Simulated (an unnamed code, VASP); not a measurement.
# CaF2 (Fluorite): VASP beside the unnamed code

Aim: how closely do two programs agree when they are given the same cell, functional and k mesh? The cell is taken from a series of VASP runs on this material, whose earlier steps may have relaxed, scaled or displaced it; both programs get it as it stands.

Calculated with the unnamed code; plane waves, with VASP 6.6.1 beside it; relaxation of cell and atoms at BLYP.

## Step 1: Starting point

Symmetry: Fm-3m, No. 225, cubic system. Conventional cell: a = 5.548 Å, b = 5.548 Å, c = 5.548 Å, α = 90.00°, β = 90.00°, γ = 90.00°. Nearest to Ca lie 8 F at 2.40 Å. Nearest to F lie 4 Ca at 2.40 Å. Farther neighbours and most contacts between anions are not listed.

Structure file:

```cif
data_structure
_symmetry_space_group_name_H-M 'Fm-3m'
_symmetry_Int_Tables_number 225
_cell_length_a 5.5483
_cell_length_b 5.5483
_cell_length_c 5.5483
_cell_angle_alpha 90.000
_cell_angle_beta 90.000
_cell_angle_gamma 90.000
_cell_volume 170.79
loop_
_atom_site_label
_atom_site_type_symbol
_atom_site_symmetry_multiplicity
_atom_site_Wyckoff_symbol
_atom_site_fract_x
_atom_site_fract_y
_atom_site_fract_z
_atom_site_occupancy
Ca1 Ca 4 a 0.00000 0.00000 0.00000 1
F1 F 8 c 0.25000 0.25000 0.75000 1
```

## Step 2: VASP: relaxation of cell and atoms, BLYP

The relaxed volume is the usual yardstick between codes: its relative difference is about their pressure difference at one cell divided by the bulk modulus.

Lines of VASP's logs that name or quote its potential files are left out.

INCAR reads:

```
SYSTEM = CaF2
PREC = Accurate
ENCUT = 520
EDIFF = 1E-06
NELM = 100
ISMEAR = 0
SIGMA = 0.03
LREAL = .FALSE.
ALGO = Normal
GGA = B5
ALDAX = 1
AGGAX = 1
AGGAC = 1
ALDAC = 0
NBANDS = 18
LORBIT = 11
LWAVE = .FALSE.
LCHARG = .FALSE.
KPAR = 2
IBRION = 2
NSW = 50
ISIF = 3
EDIFFG = -0.01
```

POSCAR reads:

```
CaF2
1.0
    0.0000000000      2.7741301457      2.7741301457
    2.7741301457      0.0000000000      2.7741301457
    2.7741301457      2.7741301457      0.0000000000
Ca F
1 2
Direct
    0.0000000000      0.0000000000      0.0000000000
    0.7500000000      0.7500000000      0.7500000000
    0.2500000000      0.2500000000      0.2500000000
```

KPOINTS reads:

```
Automatic mesh
0
Gamma
8 8 8
0 0 0
```

The projector-augmented-wave data sets are Ca_sv and F (PBE family, release 64).

Command:

```sh
$ mpirun -np 2 vasp_std
```

Numbers of over 12 decimals in the logs are rounded to 6 here.

The log of the run:

```text
[banner, memory and clock lines left out]
running    2 mpi-ranks, on    1 nodes
 distrk:  each k-point on    1 cores,    2 groups
 distr:  one band on    1 cores,    1 groups

 POSCAR found type information on POSCAR CaF
 POSCAR found :  2 types and       3 ions
|                                                                             |
|               ----> ADVICE to this user running VASP <----                  |
|                                                                             |
|     You enforced a specific xc type in the INCAR file but a different       |
|     [... a line on the potential file left out ...]
|     I HOPE YOU KNOW WHAT YOU ARE DOING!                                     |
|                                                                             |

 LDA part: xc-table for (Slater(with rela. corr.)+VWN5), standard interpolation
 POSCAR, INCAR and KPOINTS ok, starting setup
 FFT: planning ... GRIDC
 FFT: planning ... GRID_SOFT
 FFT: planning ... GRID
 WAVECAR not read
 entering main loop
       N       E                     dE             d eps       ncg     rms          rms(c)
DAV:   1     0.209883195644E+03    0.20988E+03   -0.13706E+04  1044   0.135E+03
DAV:   2    -0.770392495323E+01   -0.21759E+03   -0.21150E+03  1268   0.352E+02
DAV:   3    -0.182772893289E+02   -0.10573E+02   -0.10535E+02  1176   0.827E+01
DAV:   4    -0.186438612991E+02   -0.36657E+00   -0.36615E+00  1716   0.122E+01
DAV:   5    -0.186465965912E+02   -0.27353E-02   -0.27352E-02  1164   0.116E+00    0.853E+00
DAV:   6    -0.170468267076E+02    0.15998E+01   -0.74553E+00  1066   0.182E+01    0.312E+00
DAV:   7    -0.170240248331E+02    0.22802E-01   -0.17157E-01  1242   0.381E+00    0.171E+00
DAV:   8    -0.170118314355E+02    0.12193E-01   -0.36647E-02  1142   0.207E+00    0.174E-01
DAV:   9    -0.170127433183E+02   -0.91188E-03   -0.54657E-03  1496   0.493E-01    0.121E-01
DAV:  10    -0.170128834693E+02   -0.14015E-03   -0.61822E-04  1106   0.224E-01    0.153E-02
DAV:  11    -0.170128873811E+02   -0.39118E-05   -0.31304E-05  1456   0.535E-02    0.101E-02
DAV:  12    -0.170128862756E+02    0.11055E-05   -0.83954E-06  1442   0.280E-02    0.372E-03
DAV:  13    -0.170128861965E+02    0.79109E-07   -0.12652E-06   810   0.112E-02
   1 F= -.17012886E+02 E0= -.17012886E+02  d E =-.170129E+02
 curvature:   0.00 expect dE= 0.000E+00 dE for cont linesearch  0.000E+00
 trial: gam= 0.00000 g(F)=  0.642E-47 g(S)=  0.203E-03 ort = 0.000E+00 (trialstep = 0.100E+01)
 search vector abs. value=  0.203E-03
 bond charge predicted
       N       E                     dE             d eps       ncg     rms          rms(c)
DAV:   1    -0.170152333094E+02   -0.23470E-02   -0.49478E-02  1204   0.209E+00    0.365E-01
DAV:   2    -0.170131790816E+02    0.20542E-02   -0.97479E-03  1106   0.749E-01    0.913E-02
DAV:   3    -0.170129872702E+02    0.19181E-03   -0.38931E-04  1502   0.229E-01    0.392E-02
DAV:   4    -0.170129574631E+02    0.29807E-04   -0.20078E-04  1602   0.105E-01    0.133E-02
DAV:   5    -0.170129579896E+02   -0.52651E-06   -0.31584E-06  1142   0.165E-02
   2 F= -.17012958E+02 E0= -.17012958E+02  d E =-.717931E-04
 trial-energy change:   -0.000072  1 .order   -0.000103   -0.000203   -0.000002
 step:   1.0118(harm=  1.0118)  dis= 0.00000  next Energy=   -17.012989 (dE=-0.103E-03)
 reached required accuracy - stopping structural energy minimisation
```

OUTCAR, selected parts (step 2):

```text
ion  position               nearest neighbor table
   1  0.000  0.000  0.000-   2 2.40   3 2.40   2 2.40   2 2.40   2 2.40   3 2.40   3 2.40   3 2.40

  LATTYP: Found a face centered cubic cell.
 ALAT       =     5.5482602914

 Subroutine GETGRP returns: Found 48 space group operations
 (whereof 48 operations were pure point group operations)

The static configuration has the point symmetry O_h .

 Found     29 irreducible k-points:

   k-points           NKPTS =     29   k-points in BZ     NKDIM =     29   number of bands    NBANDS=     18

   dimension x,y,z NGX =    30 NGY =   30 NGZ =   30
   dimension x,y,z NGXF=    60 NGYF=   60 NGZF=   60

   ENCUT  =  520.0 eV  38.22 Ry    6.18 a.u.   7.29  7.29  7.29*2*pi/ulx,y,z

   NELECT =      24.0000    total number of electrons

 k-points in reciprocal lattice and weights: Automatic mesh
   0.00000000  0.00000000  0.00000000       0.002
   0.12500000  0.00000000  0.00000000       0.016
   0.25000000  0.00000000  0.00000000       0.016
   0.37500000  0.00000000  0.00000000       0.016
   0.50000000  0.00000000  0.00000000       0.008
   0.12500000  0.12500000  0.00000000       0.012
   0.25000000  0.12500000  0.00000000       0.047
   0.37500000  0.12500000  0.00000000       0.047
   0.50000000  0.12500000  0.00000000       0.047
[...]
-0.37500000  0.50000000  0.12500000       0.023
  -0.25000000  0.50000000  0.25000000       0.012

 average (electrostatic) potential at core
       1 -46.2031       2 -76.9343       3 -76.9343

 E-fermi :  -0.7893

 k-point     1 :       0.0000    0.0000    0.0000
  band No.  band energies     occupation
    ...
      8      -3.0154      2.00000
      9      -3.0154      2.00000
     10      -1.3152      2.00000
     11      -1.3152      2.00000
     12      -1.3152      2.00000
     13       6.0261      0.00000
     14       7.8886      0.00000
     15       7.8886      0.00000
     16       9.7545      0.00000
     17       9.7545      0.00000
    ...

 k-point     2 :       0.1250    0.0000    0.0000
  band No.  band energies     occupation
    ...
      8      -2.9512      2.00000
      9      -2.9026      2.00000
     10      -1.4831      2.00000
     11      -1.3812      2.00000
     12      -1.3812      2.00000
     13       6.4129      0.00000
     14       7.9158      0.00000
     15       7.9158      0.00000
     16       9.6173      0.00000
     17       9.7197      0.00000
    ...

 k-point     3 :       0.2500    0.0000    0.0000
  band No.  band energies     occupation
    ...
      8      -2.7817      2.00000
      9      -2.6351      2.00000
     10      -1.8369      2.00000
     11      -1.5508      2.00000
     12      -1.5508      2.00000
     13       7.3007      0.00000
     14       7.9816      0.00000
     15       7.9816      0.00000
     16       9.4032      0.00000
     17       9.6366      0.00000
    ...

  Total        0.0007580      0.0007580      0.0007580      0.0000000     -0.0000000      0.0000000
  in kB        0.0283533      0.0283533      0.0283533      0.0000000     -0.0000000      0.0000000
  external PRESSURE =       0.0283533 kB  Pullay stress =       0.0000000 kB

  energy-cutoff  :      520.00
  volume of cell :       42.83
      direct lattice vectors                 reciprocal lattice vectors
     0.000000000  2.777023610  2.777023610    -0.180048883  0.180048883  0.180048883
     2.777023610  0.000000000  2.777023610     0.180048883 -0.180048883  0.180048883
     2.777023610  2.777023610  0.000000000     0.180048883  0.180048883 -0.180048883

 POSITION                                       TOTAL-FORCE (eV/Angst)
 -----------------------------------------------------------------------------------
      2.77702      0.00000      2.77702        -0.000000      0.000000     -0.000000
      4.16554      4.16554      4.16554         0.000000      0.000000      0.000000
      1.38851      1.38851      1.38851        -0.000000     -0.000000     -0.000000
 -----------------------------------------------------------------------------------
    total drift:                                0.000000     -0.000000      0.000000

  FREE ENERGIE OF THE ION-ELECTRON SYSTEM (eV)
  ---------------------------------------------------
  free  energy   TOTEN  =       -17.0129579896 eV

  energy  without entropy=      -17.0129579896  energy(sigma->0) =      -17.01295799

 reached required accuracy - stopping structural energy minimisation

 total charge
# of ion       s       p       d       tot
------------------------------------------
    1        2.016   5.859   0.195   8.070
    2        1.724   4.381   0.000   6.105
    3        1.724   4.381   0.000   6.105
--------------------------------------------------
tot          5.464  14.620   0.195  20.279

[... 3 further parts left out ...]
```

CONTCAR:

```
CaF2
   1.00000000000000
     0.0000000000000000    2.7770236104246675    2.7770236104246675
     2.7770236104246675    0.0000000000000000    2.7770236104246675
     2.7770236104246675    2.7770236104246675    0.0000000000000000
  Ca              F
     1     2
Direct
     0.0000000000000000    1.0000000000000000    0.0000000000000000
     0.7500000000000000    0.7500000000000000    0.7500000000000000
     0.2500000000000000    0.2500000000000000    0.2500000000000000
```

## Step 3: unnamed code: relaxation of cell and atoms, BLYP

The unnamed code runs on its default PAW (the set named soft_2) files.

The same cell, functional (in two slightly different forms), mesh and smearing now go to the unnamed code, which takes its cutoff from its data sets.

input.yaml reads:

```yaml
crystal:
  lattice:
    - [0.0, 2.7741301457, 2.7741301457]
    - [2.7741301457, 0.0, 2.7741301457]
    - [2.7741301457, 2.7741301457, 0.0]
  atoms:
    - { symbol: Ca, position: [0.0, 0.0, 0.0] }
    - { symbol: F, position: [0.75, 0.75, 0.75] }
    - { symbol: F, position: [0.25, 0.25, 0.25] }
hamiltonian:
  xc: blyp
  pseudopotentials: { kind: paw }
kpoints:
  mp_grid: { grid: [8, 8, 8] }
scf:
  occupations: { method: gaussian, width: 0.03 }
relax:
  f_tol: 0.01
  max_steps: 60
  cell: { stress_tol: 0.05 }
output:
  forces: true
  stress: true
```

Command:

```sh
$ dft run input.yaml --threads 4 --pin off --max-ram 9216MiB --backend cpu --events-out ev --progress --plain --runs-dir out
```

The log of the run:

```text
Engine: dft, aarch64-unknown-linux-gnu
Pseudopotentials: kind: paw
Pseudopotential: Ca, paw, valence charge 10, recommended cutoff 420 eV (normal), Ca.paw
Pseudopotential: F, paw, valence charge 7, recommended cutoff 420 eV (normal), F.paw
Functional definition: BLYP
  parameter beta = 0.0042
  parameter a = 0.04918
  parameter b = 0.132
  parameter c = 0.2533
  parameter d = 0.349
  exchange = b88_x(beta = beta)
  correlation = lyp_c(a = a, b = b, c = c, d = d)
Crystal: 3 atoms, lattice volume = 42.698 Å³
Basis set: ecut = 420 eV, 869 PW (Γ), exchange–correlation on 54×54×54 points (8 copies of the dense FFT grid, shifted against one another)
Bands: 16, of which v1, the nominal top of the filled ones, is band 12 counted from 1 (11 counted from 0)
Symmetry: 48 space group operations
Space group: Fm-3m (ITA 225), of the structure as read, at distance tolerance 3.5e-5 Å
k-points: 29 of 512
Non-local potential: Ca, projectors of the file, l = 0: 3, l = 1: 2, l = 2: 2
Non-local potential: F, projectors of the file, l = 0: 2, l = 1: 2, l = 2: 1
PAW form: soft (Blöchl's): semilocal exchange-correlation on the pseudo side does not see the compensation charge
PAW frozen core: Ca, regenerated for the run's functional, and the local potential with it (the file was generated under x = pbe(κ = 0.804, μ = 0.219515), c = pbe(β = 0.066725))
PAW frozen core: F, regenerated for the run's functional, and the local potential with it (the file was generated under x = pbe(κ = 0.804, μ = 0.219515), c = pbe(β = 0.066725))
PAW one-centre angular grid: Ca, 110 points (default); XC on 64 Gauss nodes
PAW one-centre angular grid: F, 110 points (default); XC on 64 Gauss nodes
Initial density: superposition of atomic densities (neutral atoms: chi_scale 0, normalization atom), corrected by the library's trained network
Initial wavefunctions: pseudopotential atomic-orbital guess
Functional: x = b88, c = lyp
SCF iter   1: F=—  HF=-3450.924859 eV  |F-HF|=—  |Δ(HF+E_count)|=         —  Δρ=1.10e-2  dr2=2.28e-2  ethr=1.77e-3  ⟨swp⟩=6.8  Hψ=2858  notcnv=0
preconditioner: auto → none  [insulator: Δε(μ)=7.222 eV  Ē_g=18.232 eV  σ=0.030 eV  W_gap=1.00  n_scr=14 (ndim 8)  ℏωp=26.7 eV  f_vac=0.130  D(μ)=0.00/eV (n_scr^D=0)  ε∞_Penn≈3.1]
SCF iter   2: F=—  HF=-3450.921378 eV  |F-HF|=—  |Δ(HF+E_count)|=   3.48e-3  Δρ=5.42e-3  dr2=9.23e-3  ethr=9.51e-5  ⟨swp⟩=2.0  Hψ=1131  notcnv=0
SCF iter   3: F=—  HF=-3450.918779 eV  |F-HF|=—  |Δ(HF+E_count)|=   2.60e-3  Δρ=1.35e-3  dr2=1.88e-4  ethr=3.85e-5  ⟨swp⟩=2.0  Hψ=754  notcnv=0
SCF iter   4: F=—  HF=-3450.918745 eV  |F-HF|=—  |Δ(HF+E_count)|=   3.45e-5  Δρ=2.16e-4  dr2=1.29e-5  ethr=7.84e-7  ⟨swp⟩=2.4  Hψ=813  notcnv=0
SCF iter   5: F=—  HF=-3450.919174 eV  |F-HF|=—  |Δ(HF+E_count)|=   4.29e-4  Δρ=6.20e-5  dr2=9.44e-7  ethr=5.39e-8  ⟨swp⟩=2.0  Hψ=812  notcnv=0
SCF iter   6: F=-3450.919174 eV  HF=-3450.919174 eV  |F-HF|=9.40e-9  |Δ(HF+E_count)|=   1.60e-7  Δρ=1.06e-5  dr2=2.46e-8  ethr=4.17e-10  ⟨swp⟩=4.1  Hψ=1610  notcnv=0
SCF 1 converged in 6 iterations: F = -3450.919174 eV  dr2 = 2.46e-8
  greatest PAW one-centre occupation: 0.996 electrons in one spin orbital (limit 2), on the Ca atom at site 0 (counted from 0), in its partial waves of l = 0
relax step   1: F+E_penalty+E_count = -3450.91917352 eV  Δ(F+E_penalty+E_count) = +0.000e0 eV  max|allowed force component| = 2.313e-18 eV/Å  Δτ_max = 0.0000 Å  P = +0.065 GPa  Ω = 42.698 Å³  (6 SCF iters, dr2 threshold 1.00e-7 eV, accepted)
[...]
relax step   2: F+E_penalty+E_count = -3450.91904366 eV  Δ(F+E_penalty+E_count) = +1.299e-4 eV  max|allowed force component| = 2.660e-17 eV/Å  Δτ_max = 0.0000 Å  P = +0.001 GPa  Ω = 42.731 Å³  energy of the carried Pulay correction = -1.366e-4 eV  (4 SCF iters, dr2 threshold 1.06e-8 eV, accepted)
[...]
relax step   3: F+E_penalty+E_count = -3450.91909490 eV  Δ(F+E_penalty+E_count) = -5.125e-5 eV  max|allowed force component| = 2.583e-17 eV/Å  Δτ_max = 0.0000 Å  P = +0.007 GPa  Ω = 42.731 Å³  stress off target by 6.77e-3 GPa  SCF on the basis re-selected at this cell (its energy is not comparable with the rows above)  (6 SCF iters)
basis re-selected at this cell: Δ(F+E_penalty+E_count) = -5.125e-5 eV, ΔP = +0.006 GPa vs the last step (what re-selecting the basis moved, of the pressure what is left beyond the Pulay correction that the steps carried, after the strain that the cell walked since its last selection, with what the two solves' SCF thresholds leave and, on support functions, any second-order correction that the steps lacked; it is no m [...]
SCF converged after 6 iterations
Free energy (F): -3450.919095 eV
Harris-Foulkes:  -3450.919095 eV  (|F-HF|=6.23e-11)
Internal energy: -3450.919095 eV  (E = F + TS)
E sigma→0 (E₀):  -3450.919095 eV
Fermi energy:    6.594151 eV
--- Per-component energies (eV) ---
  E_band       = -193.172555
  E_kinetic    = 691.678655
  E_local      = -1830.327910  (includes V_loc(G=0)·N_el)
  E_nonlocal   = 212.193243
  E_hartree    = 652.672506
  E_xc         = -296.016298
  E_vxc        = -373.859674  (∫ρ·V_xc dr)
  E_paw        = -1273.558666  (= ΣΔE_a)
  E_vpaw       = -198.206021  (= ΣTr[D̂ρ^β])
  E_aug_tail   = 0.004105  (compensation charges beyond the density's cutoff)
  E_ewald      = -1607.588267
  E_core_change = 0.023537  (= ΣΔE_core)
  E_smearing   = -0.000000  (= −TS)
  E_closure    = 0.000000  (closes the sum)
  Σ components = -3450.919095   (vs F -3450.919095, Δ=0.00e0)
--- Forces (eV/Å), atoms counted from 1 ---
  atom   1  Ca     0.00000000     0.00000000    -0.00000000
  atom   2  F     -0.00000000    -0.00000000    -0.00000000
  atom   3  F      0.00000000     0.00000000     0.00000000
  max |Σ_I F_I| component: 5.78e-18 eV/Å
--- Stress (GPa, compression-positive) ---
        0.006768      -0.000000      -0.000000
       -0.000000       0.006768      -0.000000
       -0.000000       0.000000       0.006768
  P = ⅓ Tr σ = 0.0068 GPa (0.068 kbar)
--- Relaxed structure (2 steps of the walk, 2 accepted, 1 SCFs on fresh bases) ---
  F+E_penalty+E_count = -3450.91909490 eV   max|allowed force component| = 2.583e-17 eV/Å   (the final SCF, on the basis selected at the relaxed cell)
  cell:  # Å, volume = 42.7308 Å³
    - [0, 2.774833, 2.774833]
    - [2.774833, 0, 2.774833]
    - [2.774833, 2.774833, 0]
  atoms:
    - { symbol: Ca, position: [0, 0, 0] }
    - { symbol: F, position: [0.750000, 0.750000, 0.750000] }
    - { symbol: F, position: [0.25, 0.25, 0.25] }
```

Run time: 1.9 s. Hardware: 4 threads of Arm Neoverse V1, shared host; peak memory 0.3 GiB.

## Step 4: Side by side

Known differences besides the potentials themselves: both relaxations stop at a tolerance, which leaves soft axes loose, and VASP keeps its plane-wave basis; the cutoff is 420 eV in the unnamed code and 520 eV in VASP; the unnamed code makes its cores anew for this functional, VASP keeps those of its PBE data sets; VASP leaves aspherical gradient terms in its spheres out (LASPH is not set), the unnamed code keeps them; VASP's log shows a relativistic correction to its local exchange, the unnamed code's none; the unnamed code adds a Pulay correction to the stress that steers its cell, VASP none. Total energies have different zeros and are not compared.

Both answers:

| quantity | unnamed code | VASP | difference |
| --- | --- | --- | --- |
| volume (Å³) | 42.73 | 42.83 | -0.24 % |
| edge a after relaxation, in the typed setting (Å) | 3.924 | 3.927 | -0.08 % |

The walks stopped with 0.01 GPa left in the unnamed code and 0.00 GPa in VASP; each walk ends within a tolerance, so the volume difference is uncertain by about these residues over the bulk modulus, most in soft cells.

## Step 5: Outcome

| Quantity | Value |
| --- | --- |
| difference in volume (relaxation of cell and atoms, BLYP) | -0.24 % |

The difference in volume is -0.24 % (relaxation of cell and atoms, BLYP), within the 1.2 % picked in this series as the mark of a large difference, as far as the stopping tolerances let one tell. Such differences can come from data sets, numerical settings and the points named under the comparisons, not from the functional's error against experiment.

[Lines on the potential files, build, host, timing and source positions are cut from VASP's logs without a mark.]

[Logs are printed without paths, hosts, clocks, repeated set-up lines and the standing remarks that a program may print on its own settings, such as how far it seeks lower states.]

[Hosts, paths, dates, database ids (printed as entryN), source tags and the programs' standing remarks are cut or masked in the printed files.]
